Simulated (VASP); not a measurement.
Set up this calculation in VASP 6.6.1, as the native input.

```yaml
Task: single point
Functional: PBEsol
Potentials_or_basis: VASP PAW PBE potentials, release 64 (K_sv, Sc_sv, F)
Cutoff: 520 eV
k_mesh: 2 × 2 × 1
Occupations: fermi-dirac, width 0.05 eV
Spin: no spin polarisation
Dipole_correction: no
Further_INCAR_settings: LREAL = Auto; ALGO = Normal; EDIFF = 1e-06; NBANDS = 92
```

The structure of K2Sc4F13 (a cell with a defect) lies in POSCAR:

```
K2Sc4F13
1.0
    3.2720680000     -5.2948110000      0.0000000000
    3.2720680000      5.2948110000      0.0000000000
    0.0000000000      0.0000000000      8.0966900000
K Sc F
2 4 13
Direct
    0.1272010850      0.1032342238      0.0007286928
   -0.1199905979     -0.1135314438      0.4329917534
    0.2662552383      0.6887065779      0.2194847524
    0.6528232696      0.3258238734      0.2752482805
    0.3594491772      0.7260722729      0.7605330079
    0.7517445875      0.3445345851      0.7798989464
    0.3574047066      0.8015565375      0.0009510059
    0.7312245642      0.4356521633      0.0205886603
    0.3295466952      0.0706894857      0.3075577798
    0.6659780260      1.0619506112      0.1753556083
    0.0398116371      0.4309304135      0.1571629888
    0.4673263627      0.4806979448      0.2050591044
    0.3732693198      0.6304078654      0.4942390038
    0.7780066502      0.3045808755      0.4822711503
    0.4392947450      0.0874974854      0.7479970210
    0.7288819571      0.9753307916      0.7798989464
    0.1390539682      0.3904888164      0.8078980423
    1.0379241840      0.7025958786      0.7518504475
    0.5886760391      0.5332444099      0.7584086831
```

The input as run:

INCAR

```
SYSTEM = K2Sc4F13
  ALGO = Normal
  EDIFF = 1E-6
  ENCUT = 520
  GGA = PS
  ISIF = 2
  ISMEAR = -1
  LASPH = .TRUE.
  LCHARG = .TRUE.
  LELF = .TRUE.
  LREAL = Auto
  LVHAR = .TRUE.
  LWAVE = .FALSE.
  NBANDS = 92
  NELM = 60
  PREC = Accurate
  SIGMA = 0.05
```

KPOINTS

```
k-points
0
G
  2 2 1
  0 0 0
```

Potentials or basis: VASP PAW PBE potentials, release 64 (K_sv, Sc_sv, F).

Launch:

```console
$ cat potpaw_PBE.64/K_sv/POTCAR potpaw_PBE.64/Sc_sv/POTCAR potpaw_PBE.64/F/POTCAR > POTCAR
$ mpirun -np 1 vasp_std > vasp.out
```

It gave:

```
Pressure      : 6.7 GPa
Largest force : 8.253 eV/Å
```

Caveat: the k points lie up to 0.78 Å⁻¹ apart; the PAW data sets were made with another functional, which shifts forces and pressure a little; an odd number of electrons without spin polarisation forces a metal; a magnetic or distorted state may lie lower.

It took 5 min on 1 thread of Intel(R) Xeon(R) Platinum 8375C CPU @ 2.90GHz (Ice Lake), with other jobs on the host, peak memory 0.37 GiB.
